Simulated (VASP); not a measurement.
# NiAsRh (Pmmn) in VASP: further runs

NiAsRh is run at these levels: PBEsol; tasks: single point.

Everything below comes from runs of VASP 6.6.1. Logs are shortened: lines on timing, memory, paths and dates and some standing lists are left out, and cuts for length are marked.

**1. The cell of the first run**

It takes space group Pmmn (No. 59, orthorhombic). Conventional cell: a = 3.505 Å, b = 3.571 Å, c = 6.126 Å, α = 90.00°, β = 90.00°, γ = 90.00°. Within 3.1 Å of Ni (site symmetry mm2) lie 4 As at 2.33 to 2.36 Å and 4 Ni at 2.50 Å and 4 Rh at 2.82 to 2.85 Å. As (site symmetry mm2) has 4 Ni at 2.33 to 2.36 Å and 5 Rh at 2.37 to 2.59 Å within 3.1 Å. Within 3.1 Å of Rh (site symmetry mm2) lie 5 As at 2.37 to 2.59 Å and 4 Ni at 2.82 to 2.85 Å and 4 Rh at 3.02 Å.

**2. Single point, PBEsol (uniaxial strain along a: -1.5 %)**

The input, INCAR:

```
SYSTEM = NiAsRh
ALGO = Fast ; EDIFF = 1E-6
ENCUT = 520 ; GGA = PS
ISIF = 2 ; ISMEAR = 0
LASPH = .True. ; LCHARG = .False.
LREAL = .False. ; LWAVE = .False.
NBANDS = 39 ; NELM = 60
PREC = Accurate ; SIGMA = 0.1
```

The input, KPOINTS:

```
k-points
0
Gamma
  10 10 6
  0 0 0
```

The input, POSCAR:

```
NiAsRh
1.0
    3.5046465755      0.0000000000      0.0000000000
    0.0000000000      3.5713593910      0.0000000000
    0.0000000000      0.0000000000      6.1259964494
Ni As Rh
2 2 2
Direct
    0.0000000000      0.0000000000      0.0000000000
    0.5000000000      0.5000000000      0.0000000000
    0.0000000000      0.5000000000      0.2516557148
    0.5000000000      0.0000000000      0.7483442852
    0.0000000000      0.5000000000      0.6383079711
    0.5000000000      0.0000000000      0.3616920289
```

Potentials or basis: VASP PAW PBE potentials, release 64 (Ni, As, Rh_pv).

Command:

```bash
$ cat potpaw_PBE.64/Ni/POTCAR potpaw_PBE.64/As/POTCAR potpaw_PBE.64/Rh_pv/POTCAR > POTCAR
$ mpirun -np 1 vasp_std > vasp.out
```

OUTCAR:

```text
SYSTEM = NiAsRh
   EDIFF = 1E-6
   ENCUT = 520
   GGA = PS
   ISIF = 2
   ISMEAR = 0
   LASPH = .True.
   LREAL = .False.
   NELM = 60
   PREC = Accurate

 ion  position               nearest neighbor table
   1  0.000  0.000  0.000-   4 2.33   4 2.33   3 2.36   3 2.36   2 2.50   2 2.50   2 2.50   2 2.50
                             6 2.82   6 2.82   5 2.85   5 2.85
   2  0.500  0.500  0.000-   3 2.33   3 2.33   4 2.36   4 2.36   1 2.50   1 2.50   1 2.50   1 2.50
                             5 2.82   5 2.82   6 2.85   6 2.85
   3  0.000  0.500  0.252-   2 2.33   2 2.33   1 2.36   1 2.36   5 2.37   6 2.59   6 2.59   6 2.59
                             6 2.59
   4  0.500  0.000  0.748-   1 2.33   1 2.33   2 2.36   2 2.36   6 2.37   5 2.59   5 2.59   5 2.59
                             5 2.59
   5  0.000  0.500  0.638-   3 2.37   4 2.59   4 2.59   4 2.59   4 2.59   2 2.82   2 2.82   1 2.85
                             1 2.85   6 3.02   6 3.02   6 3.02   6 3.02
   6  0.500  0.000  0.362-   4 2.37   3 2.59   3 2.59   3 2.59   3 2.59   1 2.82   1 2.82   2 2.85
                             2 2.85   5 3.02   5 3.02   5 3.02   5 3.02

  LATTYP: Found a simple orthorhombic cell.
 ALAT       =     3.5046465755
 B/A-ratio  =     1.0190355330
 C/A-ratio  =     1.7479641149

  Lattice vectors:

 A1 = (   3.5046465755,   0.0000000000,   0.0000000000)
 A2 = (   0.0000000000,   3.5713593910,   0.0000000000)
 A3 = (   0.0000000000,   0.0000000000,   6.1259964494)

Analysis of symmetry for initial positions (statically):
=====================================================================
 Subroutine PRICEL returns:
 Original cell was already a primitive cell.

 Routine SETGRP: Setting up the symmetry group for a
 simple orthorhombic supercell.

 Subroutine GETGRP returns: Found  8 space group operations
 (whereof  4 operations were pure point group operations)
 out of a pool of  8 trial point group operations.

The static configuration has the point symmetry C_2v.
 The point group associated with its full space group is D_2h.

Analysis of symmetry for dynamics (positions and initial velocities):
=====================================================================
 Subroutine PRICEL returns:
 Original cell was already a primitive cell.

 Routine SETGRP: Setting up the symmetry group for a
 simple orthorhombic supercell.

 Subroutine GETGRP returns: Found  8 space group operations
 (whereof  4 operations were pure point group operations)
 out of a pool of  8 trial point group operations.

The dynamic configuration has the point symmetry C_2v.
 The point group associated with its full space group is D_2h.

 Subroutine INISYM returns: Found  8 space group operations
 (whereof  4 operations are pure point group operations),
 and found     1 'primitive' translations

----------------------------------------------------------------------------------------

                                     Primitive cell

  volume of cell :      76.6751

  direct lattice vectors                    reciprocal lattice vectors
     3.504646575  0.000000000  0.000000000     0.285335476  0.000000000  0.000000000
     0.000000000  3.571359391  0.000000000     0.000000000  0.280005424  0.000000000
     0.000000000  0.000000000  6.125996449     0.000000000  0.000000000  0.163238750

  length of vectors
     3.504646575  3.571359391  6.125996449     0.285335476  0.280005424  0.163238750

  position of ions in fractional coordinates (direct lattice)
     0.000000000  0.000000000  0.000000000
     0.500000000  0.500000000  0.000000000
     0.000000000  0.500000000  0.251655715
     0.500000000  0.000000000  0.748344285
     0.000000000  0.500000000  0.638307971
     0.500000000  0.000000000  0.361692029

  ion indices of the primitive-cell ions
   primitive index   ion index
                 1           1
                 2           2
                 3           3
                 4           4
                 5           5
                 6           6

----------------------------------------------------------------------------------------

 KPOINTS: k-points

Automatic generation of k-mesh.
 Grid dimensions read from file:
 generate k-points for:   10   10    6

 Generating k-lattice:

  Cartesian coordinates                     Fractional coordinates (reciprocal lattice)
     0.028533548  0.000000000  0.000000000     0.100000000  0.000000000  0.000000000
     0.000000000  0.028000542  0.000000000     0.000000000  0.100000000  0.000000000
     0.000000000  0.000000000  0.027206458     0.000000000  0.000000000  0.166666667

  Length of vectors
     0.028533548  0.028000542  0.027206458

  Shift w.r.t. Gamma in fractional coordinates (k-lattice)
     0.000000000  0.000000000  0.000000000

 Subroutine IBZKPT returns following result:
 ===========================================

 Found    144 irreducible k-points:

 Following reciprocal coordinates:
            Coordinates               Weight
  0.000000  0.000000  0.000000      1.000000
  0.100000  0.000000  0.000000      2.000000
  0.200000  0.000000  0.000000      2.000000
  0.300000  0.000000  0.000000      2.000000
  0.400000  0.000000  0.000000      2.000000
  0.500000  0.000000  0.000000      1.000000
[... 16 lines left out ...]
  0.400000  0.300000  0.000000      4.000000
  0.500000  0.300000  0.000000      2.000000
 [... further k-points ...]
   k-points           NKPTS =    144   k-points in BZ     NKDIM =    144   number of bands    NBANDS=     39
   number of dos      NEDOS =    301   number of ions     NIONS =      6
   total plane-waves  NPLWV =  37632
   dimension x,y,z NGX =    28 NGY =   28 NGZ =   48
   dimension x,y,z NGXF=    56 NGYF=   56 NGZF=   96
   ions per type =               2   2   2
   NGX,Y,Z   is equivalent  to a cutoff of  13.28, 13.03, 13.03 a.u.
   NGXF,Y,Z  is equivalent  to a cutoff of  26.56, 26.07, 26.05 a.u.
 SYSTEM =  NiAsRh
   PREC   = accura    normal or accurate (medium, high low for compatibility)
   ISTART =      0    job   : 0-new  1-cont  2-samecut
   ICHARG =      2    charge: 1-file 2-atom 10-const
   ISPIN  =      1    spin polarized calculation?
   LNONCOLLINEAR =      F non collinear calculations
   LSORBIT =      F    spin-orbit coupling
   LASPH  =      T    aspherical Exc in radial PAW
   ENCUT  =  520.0 eV  38.22 Ry    6.18 a.u.   6.52  6.64 11.39*2*pi/ulx,y,z
   NELM   =     60;   NELMIN=  2; NELMDL= -5     # of ELM steps
   EDIFF  = 0.1E-05   stopping-criterion for ELM
   LREAL  =      F    real-space projection
   EDIFFG = 0.1E-04   stopping-criterion for IOM
   NSW    =      0    number of steps for IOM
   IBRION =     -1    ionic relax: 0-MD 1-quasi-New 2-CG
   NFREE  =      0    steps in history (QN), initial steepest desc. (CG)
   ISIF   =      2    stress and relaxation
   ISYM   =      2    0-nonsym 1-usesym 2-fastsym
   POTIM  = 0.5000    time-step for ionic-motion
   TEBEG  =    0.0;   TEEND  =   0.0 temperature during run
   PSTRESS=    0.0 pullay stress
   NELECT =      60.0000    total number of electrons
   NUPDOWN=      -1.0000    fix difference up-down
   EMIN   =  10.00;   EMAX   =-10.00  energy-range for DOS
   EFERMI =   0.00;   METHOD = LEGACY
   ISMEAR =     0;   SIGMA  =   0.10  broadening in eV -4-tet -1-fermi 0-gaus
   EFERMI_NEDOS =   21; number of points for ismear=-14 and -15
   IALGO  =     68    algorithm
   IMIX   =      4    mixing-type and parameters
     AMIX     =   0.40;   BMIX     =  1.00
     AMIX_MAG =   1.60;   BMIX_MAG =  1.00
  volume/ion in A,a.u.               =      12.78        86.24
  Fermi-wavevector in a.u.,A,eV,Ry     =   1.508599  2.850838 30.965093  2.275870
  Thomas-Fermi vector in A             =   2.619032
   LORBIT       =      0    0 simple, 1 ext, 2 COOP (PROOUT), +10 PAW based schemes
   GGA     = PS    functional components
   LHFCALC =     F    Hartree Fock is set to
   AEXX    =    0.0000 exact exchange contribution
   IVDW    =     0    specifies the selected vdW correction
   LEPSILON=     F    determine dielectric tensor
   LRPA    =     F    only Hartree local field effects (RPA)
 non-spin polarized calculation
 RMM-DIIS sequential band-by-band and
 Gauss-broadening in eV      SIGMA  =   0.10
  energy-cutoff  :      520.00
  volume of cell :       76.68
 maximum number of plane-waves:      2087
 NGX is ok and might be reduce to    28
   NGX = 13   NGY = 13   NGZ = 23

 number of electron      60.0000001 magnetization

 Free energy of the ion-electron system (eV)
  ---------------------------------------------------
  ext. energy  EPLUGINS =         0.00000000
  ---------------------------------------------------
  free energy    TOTEN  =       -41.40545189 eV

  energy without entropy =      -41.40275033  energy(sigma->0) =      -41.40410111

 E-fermi :  10.7251     XC(G=0): -13.2398

 val. band max:       10.6966939203   @ k =   0.0000   0.1000   0.3333
 cond. band min:      10.7504584453   @ k =   0.2000   0.1000   0.5000
 fundamental gap:      0.0537645250
 Fermi energy:        10.7251466629

 k-point     1 :       0.0000    0.0000    0.0000
  band No.  band energies     occupation
      1     -35.7622      2.00000
      2     -35.7051      2.00000
      3     -35.5814      2.00000
      4     -35.5585      2.00000
      5     -35.5102      2.00000
      6     -35.4907      2.00000
[... 31 lines left out ...]
     38      17.6979      0.00000
     39      18.0940      0.00000

 k-point     2 :       0.1000    0.0000    0.0000
  band No.  band energies     occupation
      1     -35.7613      2.00000
      2     -35.7077      2.00000
      3     -35.5794      2.00000
      4     -35.5577      2.00000
      5     -35.5117      2.00000
      6     -35.4939      2.00000
[... 31 lines left out ...]
     38      17.5467      0.00000
     39      18.2711      0.00000

 k-point     3 :       0.2000    0.0000    0.0000
  band No.  band energies     occupation
      1     -35.7589      2.00000
      2     -35.7147      2.00000
      3     -35.5736      2.00000
      4     -35.5553      2.00000
      5     -35.5160      2.00000
      6     -35.5026      2.00000
[... 31 lines left out ...]
     38      18.1882      0.00000
     39      18.5303      0.00000

 k-point     4 :       0.3000    0.0000    0.0000
  band No.  band energies     occupation
      1     -35.7550      2.00000
      2     -35.7242      2.00000
      3     -35.5648      2.00000
      4     -35.5513      2.00000
      5     -35.5229      2.00000
      6     -35.5144      2.00000
[... 31 lines left out ...]
     38      18.7823      0.00000
     39      19.1074      0.00000
[... 754 lines left out ...]
     38      18.3483      0.00000
     39      19.4162      0.00000

 k-point    23 :       0.4000    0.3000    0.0000
  band No.  band energies     occupation
      1     -35.7405      2.00000
      2     -35.7298      2.00000
      3     -35.5916      2.00000
      4     -35.5755      2.00000
      5     -35.5169      2.00000
      6     -35.5074      2.00000
[... 31 lines left out ...]
     38      17.3322      0.00000
     39      19.7849      0.00000

 k-point    24 :       0.5000    0.3000    0.0000
  band No.  band energies     occupation
      1     -35.7347      2.00000
      2     -35.7347      2.00000
      3     -35.5862      2.00000
      4     -35.5862      2.00000
      5     -35.5117      2.00000
      6     -35.5117      2.00000
[... 31 lines left out ...]
     38      16.4421      0.00000
     39      20.2545      0.00000

 [... further k-points ...]
[... 5 lines left out ...]
  --------------------------------------------------------------------------------------
  -------------------------------------------------------------------------------------
  Total        1.6511469      0.7640075      0.5501389      0.0000000      0.0000000      0.0000000
  in kB       34.5018009     15.9644391     11.4955153      0.0000000      0.0000000      0.0000000
  external PRESSURE =      20.6539184 kB  Pullay stress =       0.0000000 kB

 VOLUME and BASIS-vectors are now :
 -----------------------------------------------------------------------------
  energy-cutoff  :      520.00
  volume of cell :       76.68
      direct lattice vectors                 reciprocal lattice vectors
     3.504646575  0.000000000  0.000000000     0.285335476  0.000000000  0.000000000
     0.000000000  3.571359391  0.000000000     0.000000000  0.280005424  0.000000000
     0.000000000  0.000000000  6.125996449     0.000000000  0.000000000  0.163238750

 POSITION                                       TOTAL-FORCE (eV/Angst)
 -----------------------------------------------------------------------------------
      0.00000      0.00000      0.00000         0.000000      0.000000      0.040125
      1.75232      1.78568      0.00000         0.000000      0.000000     -0.040125
      0.00000      1.78568      1.54164         0.000000      0.000000      0.106949
      1.75232      0.00000      4.58435         0.000000      0.000000     -0.106949
      0.00000      1.78568      3.91027         0.000000      0.000000     -0.027369
      1.75232      0.00000      2.21572         0.000000      0.000000      0.027369
 -----------------------------------------------------------------------------------
    total drift:                                0.000000      0.000000      0.000000

  FREE ENERGIE OF THE ION-ELECTRON SYSTEM (eV)
  ---------------------------------------------------
  free  energy   TOTEN  =       -41.4054518930 eV

  energy  without entropy=      -41.4027503305  energy(sigma->0) =      -41.40410111
```

It took 9.3 min on 1 thread of Intel Xeon Platinum 8375C at 2.90GHz (Ice Lake), shared host; peak memory 0.48 GiB.

What came out:

| Quantity | Value |
| --- | --- |
| Free energy | -41.4055 eV |
| Pressure | 2.1 GPa |
| Largest force | 0.107 eV/Å |
| Band gap on the k mesh | zero (bands 30 and 31 overlap by 1.30 eV) |

Forces on the atoms (eV/Å):
```
Ni   0.000  0.000  0.040
Ni   0.000  0.000 -0.040
As   0.000  0.000  0.107
As   0.000  0.000 -0.107
Rh   0.000  0.000 -0.027
Rh   0.000  0.000  0.027
```

Stress tensor (GPa, compression positive):
```
3.45 0.00 0.00
0.00 1.60 0.00
0.00 0.00 1.15
```

Levels at points of the mesh, in eV from the Fermi level:
```csv
k point,band 28,band 29,band 30,band 31,band 32,band 33
"(0.00, 0.00, 0.00)",-1.08,-1.05,-0.93,-0.40,2.40,2.58
"(0.50, 0.00, 0.00)",-1.31,-0.90,-0.90,0.61,0.61,3.43
"(0.00, 0.50, 0.00)",-1.30,-0.92,-0.92,0.52,0.52,3.46
"(0.50, 0.50, 0.00)",-1.07,-0.30,-0.30,0.93,0.93,1.26
"(0.00, 0.00, 0.50)",-0.99,-0.40,0.89,1.08,1.44,1.58
"(0.50, 0.00, 0.50)",-1.05,-0.94,-0.94,1.70,1.70,3.50
"(0.00, 0.50, 0.50)",-1.14,-0.93,-0.93,1.60,1.60,3.56
"(0.50, 0.50, 0.50)",-1.05,-0.72,-0.72,1.08,1.08,1.10
```

Caveat: the cell differs from its parent crystal (uniaxial strain along a: -1.5 %); the PAW data sets were made with another functional, which shifts forces and pressure a little.

**3. Single point, PBEsol (uniaxial strain along a: -3.0 %, then relaxed in part)**

The input, INCAR:

```
PREC     = Accurate       # precision mode
ENCUT    = 520            # plane-wave cutoff, eV
EDIFF    = 1E-7           # SCF threshold, eV
ISMEAR   = 0              # smearing method
SIGMA    = 0.1            # smearing width, eV
LREAL    = F              # projectors in reciprocal space
LASPH    = T              # aspherical terms in the spheres
NELM     = 60             # most SCF steps
ALGO     = Fast           # electronic algorithm
ISIF     = 2              # what is computed and relaxed
LWAVE    = F              # write WAVECAR
LCHARG   = F              # write CHGCAR
GGA      = PS             # functional
NBANDS   = 39             # bands
```

The input, KPOINTS:

```
regular mesh
0
Gamma
  10 10 6
```

The input, POSCAR:

```
NiAsRh
1.0
    3.4512763231      0.0000000000      0.0000000000
    0.0000000000      3.6135112207      0.0000000000
    0.0000000000      0.0000000000      6.1496871796
Ni As Rh
2 2 2
Direct
    0.0000000000      0.0000000000      0.0024615701
    0.5000000000      0.5000000000     -0.0024615701
    0.0000000000      0.5000000000      0.2525014756
    0.5000000000      0.0000000000      0.7474985244
    0.0000000000      0.5000000000      0.6375102300
    0.5000000000      0.0000000000      0.3624897700
```

Potentials or basis: VASP PAW PBE potentials, release 64 (Ni, As, Rh_pv).

Command:

```bash
$ cat potpaw_PBE.64/Ni/POTCAR potpaw_PBE.64/As/POTCAR potpaw_PBE.64/Rh_pv/POTCAR > POTCAR
$ mpirun -np 1 vasp_std > vasp.out
```

Run time: 9.4 min. Hardware: 1 thread of Intel Xeon Platinum 8375C at 2.90GHz (Ice Lake), shared host; peak memory 0.48 GiB.

The run converged. Its results:

* Free energy: -41.3843 eV
* Pressure: 1.9 GPa
* Largest force: 0.019 eV/Å
* Band gap on the k mesh: zero (bands 30 and 31 overlap by 1.13 eV)

Forces in eV/Å, atoms in the order of the input:
```
Ni   0.000  0.000  0.006
Ni   0.000  0.000 -0.006
As   0.000  0.000  0.019
As   0.000  0.000 -0.019
Rh   0.000  0.000  0.016
Rh   0.000  0.000 -0.016
```

Stress tensor (GPa, compression positive):
```
4.65 0.00 0.00
0.00 0.41 0.00
0.00 0.00 0.67
```

Levels at points of the mesh, in eV from the Fermi level:
| k point | band 27 | band 28 | band 29 | band 30 | band 31 | band 32 | band 33 | band 34 |
| --- | --- | --- | --- | --- | --- | --- | --- | --- |
| (0.00, 0.00, 0.00) | -1.15 | -1.14 | -1.02 | -0.80 | -0.37 | 2.39 | 2.56 | 2.74 |
| (0.50, 0.00, 0.00) | -1.28 | -1.28 | -0.89 | -0.89 | 0.69 | 0.69 | 3.44 | 3.44 |
| (0.00, 0.50, 0.00) | -1.27 | -1.27 | -0.95 | -0.95 | 0.42 | 0.42 | 3.51 | 3.51 |
| (0.50, 0.50, 0.00) | -1.05 | -1.05 | -0.28 | -0.28 | 0.93 | 0.93 | 1.27 | 1.27 |
| (0.00, 0.00, 0.50) | -1.02 | -0.99 | -0.37 | 0.76 | 1.19 | 1.36 | 1.71 | 2.29 |
| (0.50, 0.00, 0.50) | -0.96 | -0.96 | -0.96 | -0.96 | 1.78 | 1.78 | 3.48 | 3.48 |
| (0.00, 0.50, 0.50) | -1.20 | -1.20 | -0.92 | -0.92 | 1.46 | 1.46 | 3.63 | 3.63 |
| (0.50, 0.50, 0.50) | -1.04 | -1.04 | -0.72 | -0.72 | 1.10 | 1.10 | 1.12 | 1.12 |

Caveat: the cell differs from its parent crystal (uniaxial strain along a: -3.0 %, then relaxed in part); the PAW data sets were made with another functional, which shifts forces and pressure a little. Spin polarisation is off, so any magnetic state and its effect on volume and gap are missing.

(Part 1 of 2 ends here.)

The gap in the log of VASP goes by the Fermi energy; the results here count the filled bands.